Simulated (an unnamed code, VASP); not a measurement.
# NaH in two plane-wave programs, part 2 of 2

Aim: how closely do two programs agree when they are given the same cell, functional and k mesh?

VASP 6.6.1 and the unnamed code.

So far: Starting point; VASP: elastic constants, PBEsol.

## (3) the unnamed code: elastic constants, PBEsol

Level of this step: the unnamed code beside VASP: Kohn-Sham DFT, plane waves, PBEsol (unnamed code).

The unnamed code runs on its default PAW (the set named soft_2) files.

The same cell, functional, mesh and smearing now go to the unnamed code, which takes its cutoff from its data sets.

File input.yaml:

```yaml
crystal:
  lattice:
    - [0.0, 2.3951173239, 2.3951173239]
    - [2.3951173239, 0.0, 2.3951173239]
    - [2.3951173239, 2.3951173239, 0.0]
  atoms:
    - { symbol: Na, position: [0.0, 0.0, 0.0] }
    - { symbol: H, position: [0.5, 0.5, 0.5] }
hamiltonian:
  xc: pbesol
  pseudopotentials: { kind: paw }
kpoints:
  mp_grid: { grid: [10, 10, 10] }
scf:
  occupations: { method: gaussian, width: 0.03 }
elastic:
  mode: relaxed_ion
  stencil: two_point
output:
  forces: true
  stress: true
```

The run is started by

```console
dft run input.yaml --threads 4 --pin off --max-ram 9216MiB --backend cpu --events-out ev --progress --plain --runs-dir out
```

Numbers of over 12 decimals in the logs are rounded to 6 here.

Log:

```text
Engine: dft, aarch64-unknown-linux-gnu
Pseudopotentials: kind: paw
Pseudopotential: Na, paw, valence charge 9, recommended cutoff 420 eV (normal), Na.paw
Pseudopotential: H, paw, valence charge 1, recommended cutoff 420 eV (normal), H.paw
Functional definition: PBEsol
  exchange = pbesol_x
  correlation = pbesol_c
Crystal: 2 atoms, lattice volume = 27.480 Å³
Basis set: ecut = 420 eV, 537 PW (Γ), exchange–correlation on 48×48×48 points (8 copies of the dense FFT grid, shifted against one another)
Bands: 9, of which v1, the nominal top of the filled ones, is band 5 counted from 1 (4 counted from 0)
Symmetry: 48 space group operations
Space group: Fm-3m (ITA 225), of the structure as read, at distance tolerance 3.0e-5 Å
k-points: 47 of 1000
Non-local potential: Na, projectors of the file, l = 0: 3, l = 1: 2, l = 2: 1
Non-local potential: H, projectors of the file, l = 0: 2, l = 1: 1
PAW form: soft (Blöchl's): semilocal exchange-correlation on the pseudo side does not see the compensation charge
PAW frozen core: Na, regenerated for the run's functional, and the local potential with it (the file was generated under x = pbe(κ = 0.804, μ = 0.219515), c = pbe(β = 0.066725))
PAW one-centre angular grid: Na, 110 points (default); XC on 64 Gauss nodes
PAW one-centre angular grid: H, 110 points (default); XC on 64 Gauss nodes
Initial density: superposition of atomic densities (neutral atoms: chi_scale 0, normalization atom), corrected by the library's trained network
Initial wavefunctions: pseudopotential atomic-orbital guess
Functional: x = pbesol(κ = 0.804, μ = 0.123457), c = pbesol(β = 0.046)
SCF iter   1: F=—  HF=-1491.914746 eV  |F-HF|=—  |Δ(HF+E_count)|=         —  Δρ=6.63e-3  dr2=1.03e-2  ethr=1.77e-3  ⟨swp⟩=5.9  Hψ=2829  notcnv=0
preconditioner: auto → none  [insulator: Δε(μ)=3.528 eV  Ē_g=11.101 eV  σ=0.030 eV  W_gap=1.00  n_scr=8 (ndim 8)  ℏωp=10.0 eV  f_vac=0.000  D(μ)=0.00/eV (n_scr^D=0)  ε∞_Penn≈1.8]
SCF iter   2: F=—  HF=-1491.910871 eV  |F-HF|=—  |Δ(HF+E_count)|=   3.88e-3  Δρ=1.92e-3  dr2=9.19e-4  ethr=1.03e-4  ⟨swp⟩=2.0  Hψ=942  notcnv=0
SCF iter   3: F=—  HF=-1491.910588 eV  |F-HF|=—  |Δ(HF+E_count)|=   2.83e-4  Δρ=8.78e-5  dr2=1.18e-6  ethr=9.19e-6  ⟨swp⟩=1.9  Hψ=467  notcnv=0
SCF iter   4: F=—  HF=-1491.910581 eV  |F-HF|=—  |Δ(HF+E_count)|=   7.11e-6  Δρ=2.85e-5  dr2=1.19e-7  ethr=1.18e-8  ⟨swp⟩=2.1  Hψ=490  notcnv=0
SCF iter   5: F=—  HF=-1491.910581 eV  |F-HF|=—  |Δ(HF+E_count)|=   3.11e-7  Δρ=4.73e-6  dr2=5.46e-9  ethr=1.19e-9  ⟨swp⟩=3.0  Hψ=658  notcnv=0
SCF iter   6: F=—  HF=-1491.910581 eV  |F-HF|=—  |Δ(HF+E_count)|=  5.83e-10  Δρ=3.38e-7  dr2=9.91e-12  ethr=5.46e-11  ⟨swp⟩=3.0  Hψ=612  notcnv=0
SCF iter   7: F=-1491.910581 eV  HF=-1491.910581 eV  |F-HF|=0.00e0  |Δ(HF+E_count)|=  1.57e-11  Δρ=1.17e-8  dr2=5.05e-14  ethr=1.00e-12  ⟨swp⟩=3.0  Hψ=1681  notcnv=0
SCF 1 converged in 7 iterations: F = -1491.910581 eV  dr2 = 5.05e-14
  greatest PAW one-centre occupation: 0.999 electrons in one spin orbital (limit 2), on the Na atom at site 0 (counted from 0), in its partial waves of l = 0
Crystal: 2 atoms, lattice volume = 27.425 Å³
Basis set: ecut = 420 eV, 535 PW (Γ), exchange–correlation on 48×48×48 points (8 copies of the dense FFT grid, shifted against one another)
Symmetry: 16 space group operations
k-points: 102 of 1000
Initial density: handed on by an earlier stage of this run
Initial wavefunctions: those handed on with the density
iter 1 solved again at ethr=4.61e-8 eV; its pass at ethr=3.10e-3 eV (dr2=4.61e-6 eV) is discarded
SCF iter   1: F=—  HF=-1491.910570 eV  |F-HF|=—  |Δ(HF+E_count)|=         —  Δρ=1.22e-4  dr2=4.64e-6  ethr=4.61e-8  ⟨swp⟩=2.0  Hψ=7795  notcnv=0
preconditioner: auto → none  [insulator: Δε(μ)=3.629 eV  Ē_g=11.177 eV  σ=0.030 eV  W_gap=1.00  n_scr=8 (ndim 8)  ℏωp=10.0 eV  f_vac=0.000  D(μ)=0.00/eV (n_scr^D=0)  ε∞_Penn≈1.8]
SCF iter   2: F=—  HF=-1491.910561 eV  |F-HF|=—  |Δ(HF+E_count)|=   9.23e-6  Δρ=3.34e-5  dr2=3.77e-7  ethr=4.61e-8  ⟨swp⟩=1.8  Hψ=1001  notcnv=0
[...]
SCF 2 converged in 6 iterations: F = -1491.910562 eV  dr2 = 5.01e-14
Crystal: 2 atoms, lattice volume = 27.535 Å³
[...]
preconditioner: auto → none  [insulator: Δε(μ)=3.622 eV  Ē_g=11.150 eV  σ=0.030 eV  W_gap=1.00  n_scr=8 (ndim 8)  ℏωp=10.0 eV  f_vac=0.000  D(μ)=0.00/eV (n_scr^D=0)  ε∞_Penn≈1.8]
[...]
SCF 3 converged in 6 iterations: F = -1491.910577 eV  dr2 = 3.75e-15
Symmetry: 8 space group operations
k-points: 171 of 1000
[...]
preconditioner: auto → none  [insulator: Δε(μ)=3.620 eV  Ē_g=11.163 eV  σ=0.030 eV  W_gap=1.00  n_scr=8 (ndim 8)  ℏωp=10.0 eV  f_vac=0.000  D(μ)=0.00/eV (n_scr^D=0)  ε∞_Penn≈1.8]
SCF iter   2: F=—  HF=-1491.910577 eV  |F-HF|=—  |Δ(HF+E_count)|=   8.27e-6  Δρ=1.69e-5  dr2=9.49e-8  ethr=3.51e-9  ⟨swp⟩=1.0  Hψ=1539  notcnv=0
SCF iter   3: F=—  HF=-1491.910577 eV  |F-HF|=—  |Δ(HF+E_count)|=   4.52e-8  Δρ=9.05e-7  dr2=8.90e-11  ethr=9.49e-10  ⟨swp⟩=1.2  Hψ=1580  notcnv=0
SCF iter   4: F=—  HF=-1491.910577 eV  |F-HF|=—  |Δ(HF+E_count)|=  2.39e-10  Δρ=2.06e-7  dr2=2.99e-12  ethr=8.90e-13 (applied; sched 1.00e-12)  ⟨swp⟩=2.0  Hψ=2367  notcnv=0
SCF iter   5: F=—  HF=-1491.910577 eV  |F-HF|=—  |Δ(HF+E_count)|=  6.14e-12  Δρ=6.50e-8  dr2=2.62e-13  ethr=2.99e-14 (applied; sched 1.00e-12)  ⟨swp⟩=2.2  Hψ=2226  notcnv=0
SCF iter   6: F=-1491.910577 eV  HF=-1491.910577 eV  |F-HF|=2.27e-13  |Δ(HF+E_count)|=  1.59e-12  Δρ=1.15e-8  dr2=1.48e-14  ethr=1.00e-12  ⟨swp⟩=4.0  Hψ=4099  notcnv=0
SCF 4 converged in 6 iterations: F = -1491.910577 eV  dr2 = 1.48e-14
iter 1 solved again at ethr=1.00e-12 eV; its pass at ethr=3.10e-3 eV (dr2=7.68e-11 eV) is discarded
SCF iter   1: F=—  HF=-1491.910586 eV  |F-HF|=—  |Δ(HF+E_count)|=         —  Δρ=1.57e-6  dr2=8.14e-11  ethr=1.00e-12  ⟨swp⟩=2.7  Hψ=13320  notcnv=0
preconditioner: auto → none  [insulator: Δε(μ)=3.621 eV  Ē_g=11.163 eV  σ=0.030 eV  W_gap=1.00  n_scr=8 (ndim 8)  ℏωp=10.0 eV  f_vac=0.000  D(μ)=0.00/eV (n_scr^D=0)  ε∞_Penn≈1.8]
SCF iter   2: F=—  HF=-1491.910577 eV  |F-HF|=—  |Δ(HF+E_count)|=   8.38e-6  Δρ=9.12e-7  dr2=3.11e-11  ethr=8.14e-13 (applied; sched 1.00e-12)  ⟨swp⟩=2.6  Hψ=2504  notcnv=0
SCF iter   3: F=—  HF=-1491.910577 eV  |F-HF|=—  |Δ(HF+E_count)|=  2.21e-10  Δρ=4.20e-7  dr2=4.97e-12  ethr=3.11e-13 (applied; sched 1.00e-12)  ⟨swp⟩=2.6  Hψ=2282  notcnv=0
SCF iter   4: F=-1491.910577 eV  HF=-1491.910577 eV  |F-HF|=6.82e-13  |Δ(HF+E_count)|=  7.00e-11  Δρ=4.24e-8  dr2=9.81e-14  ethr=1.00e-12  ⟨swp⟩=3.0  Hψ=5604  notcnv=0
SCF 5 converged in 4 iterations: F = -1491.910577 eV  dr2 = 9.81e-14
SCF converged after 7 iterations
Free energy (F): -1491.910581 eV
Harris-Foulkes:  -1491.910581 eV  (|F-HF|=0.00e0)
Internal energy: -1491.910581 eV  (E = F + TS)
E sigma→0 (E₀):  -1491.910581 eV
Fermi energy:    2.776223 eV
--- Per-component energies (eV) ---
  E_band       = -224.408919
  E_kinetic    = 133.891615
  E_local      = -1320.078696  (includes V_loc(G=0)·N_el)
  E_nonlocal   = 117.282256
  E_hartree    = 472.503325
  E_xc         = -47.216499
  E_vxc        = -61.149818  (∫ρ·V_xc dr)
  E_paw        = -253.790560  (= ΣΔE_a)
  E_vpaw       = -39.360017  (= ΣTr[D̂ρ^β])
  E_aug_tail   = -0.000909  (compensation charges beyond the density's cutoff)
  E_ewald      = -594.555808
  E_core_change = 0.054694  (= ΣΔE_core)
  E_smearing   = -0.000000  (= −TS)
  E_closure    = -0.000000  (closes the sum)
  Σ components = -1491.910581   (vs F -1491.910581, Δ=0.00e0)
--- Forces (eV/Å), atoms counted from 1 ---
  atom   1  Na    -0.00000000     0.00000000    -0.00000000
  atom   2  H      0.00000000    -0.00000000    -0.00000000
  max |Σ_I F_I| component: 8.71e-31 eV/Å
--- Stress (GPa, compression-positive) ---
        0.022603      -0.000000       0.000000
       -0.000000       0.022603      -0.000000
        0.000000      -0.000000       0.022603
  P = ⅓ Tr σ = 0.0226 GPa (0.226 kbar)
--- Band table (eV; the first three rows and the last of 47) ---
  k-point 0: bands = ["-48.9400", "-20.9818", "-20.9818", "-20.9818", "-2.8066", "11.6347", "16.5500", "16.5500", "16.5500"]
  k-point 1: bands = ["-48.9392", "-20.9921", "-20.9830", "-20.9830", "-2.6291", "11.0282", "14.4227", "15.9741", "15.9741"]
  k-point 2: bands = ["-48.9373", "-21.0187", "-20.9862", "-20.9862", "-2.1128", "9.2841", "12.9332", "15.2756", "15.2756"]
  k-point 46: bands = ["-48.9296", "-21.0555", "-21.0375", "-21.0195", "0.9628", "6.3409", "7.4785", "9.4963", "16.9712"]
--- Elastic constants: 2 strain directions × 2 members + reference (group order 48) ---
  dense FFT box of the reference and of every strained cell: 24×24×24
  strains applied: 11, 23; error gains: componentwise 1.00 (the most a stress slope's error grows in a printed constant), spectral 1.73 (1 for all six strains in a standard setting)
  C = ∂σ_k/∂η_j (tension-positive GPa; Voigt order 11 22 33 23 13 12):
        47.563     12.358     12.358     -0.000     -0.000      0.000
        12.358     47.563     12.358      0.000     -0.000     -0.000
        12.358     12.358     47.563     -0.000      0.000      0.000
        -0.000      0.000      0.000     22.462      0.000     -0.000
        -0.000      0.000     -0.000     -0.000     22.462      0.000
         0.000     -0.000      0.000     -0.000      0.000     22.462
  reference stress σ⁰ (GPa):     -0.023     -0.023     -0.023      0.000     -0.000      0.000
  C* (energy form; C + prestress term) asymmetry max|C*_kj − C*_jk| = 1.066e-14 GPa — a small one proves nothing (zero by symmetry where the batch's group is 432, −43m or m−3m); a large one is finite-difference/SCF noise where every solve meets its electron count
  moduli (Voigt/Reuss/Hill, GPa): K = 24.09/24.09/24.09   G = 20.52/20.23/20.37   E = 47.68   ν = 0.170
  mechanically stable: yes (min eigenvalue of sym C = 22.46 GPa)
  strain η (Voigt 11):  stress-route row diagonal C_11 = 47.56 GPa, energy-path curvature d²(F+E_count+ΔE)/dδ²/Ω₀ = 47.55 GPa
         δ    σ_11 (GPa)             F (eV)   n_scf  n_hpsi   n_pw
    -2.000e-3      -0.1186       -1491.9105617       6   17158    548   relax 0 steps, max|allowed force component| 2.80e-31 eV/Å
     2.000e-3       0.0717       -1491.9105769       6   17779    548   relax 0 steps, max|allowed force component| 2.39e-30 eV/Å
  strain η (Voigt 23):  stress-route row diagonal C_44 = 22.46 GPa, energy-path curvature d²(F+E_count+ΔE)/dδ²/Ω₀ = 22.45 GPa
         δ    σ_23 (GPa)             F (eV)   n_scf  n_hpsi   n_pw
    -2.000e-3      -0.0449       -1491.9105771       6   26969    548   relax 0 steps, max|allowed force component| 3.29e-30 eV/Å
     2.000e-3       0.0449       -1491.9105771       4   25762    548   relax 0 steps, max|allowed force component| 2.22e-30 eV/Å
```

Elapsed: 2.7 s, on 4 threads of Arm Neoverse V1, shared host; peak memory 0.32 GiB; 8.9 s of CPU time.

Reading the cycles: dr2 is the Hartree energy of the density residual (eV), the measure of convergence; HF is the Harris–Foulkes estimate of the energy, which meets the free energy F at convergence.

The run ends at a pressure of 0.02 GPa.

## (4) Comparison

Known differences besides the PAW data sets themselves: the data sets hold 10 valence electrons in the unnamed code (default PAW (the set named soft_2) files) and 8 in VASP; the cutoff is 420 eV in the unnamed code and 700 eV in VASP; the unnamed code makes its cores anew for this functional, VASP keeps those of its PBE data sets; VASP leaves aspherical gradient terms in its spheres out (LASPH is not set), the unnamed code keeps them. Total energies have different zeros and are not compared.

The two programs side by side:

| quantity | unnamed code | VASP | difference |
| --- | --- | --- | --- |
| C11 (GPa) | 47.6 | 48.3 | -1.49 % |
| C22 (GPa) | 47.6 | 48.3 | -1.49 % |
| C33 (GPa) | 47.6 | 48.3 | -1.49 % |
| C12 (GPa) | 12.4 | 12.4 | -0.08 % |
| C13 (GPa) | 12.4 | 12.4 | -0.08 % |
| C23 (GPa) | 12.4 | 12.4 | -0.08 % |
| C44 (GPa) | 22.5 | 22.6 | -0.49 % |
| C55 (GPa) | 22.5 | 22.6 | -0.49 % |
| C66 (GPa) | 22.5 | 22.6 | -0.49 % |

## (5) Outcome

```json
{
  "difference in C11 (elastic constants, PBEsol)": "-1.5 %"
}
```

What this shows: The difference in C11 is -1.5 % (elastic constants, PBEsol), within the 5 % picked in this series as the mark of a large difference. Differences of this kind measure data sets and numerical settings, not the functional's error against experiment.

[Lines on the potential files, build, host, timing and source positions are cut from VASP's logs without a mark.]

[Logs are printed without paths, hosts, clocks, repeated set-up lines and the standing remarks that a program may print on its own settings, such as how far it seeks lower states.]

[Hosts, paths, dates, database ids (printed as entryN), source tags and the programs' standing remarks are cut or masked in the printed files.]
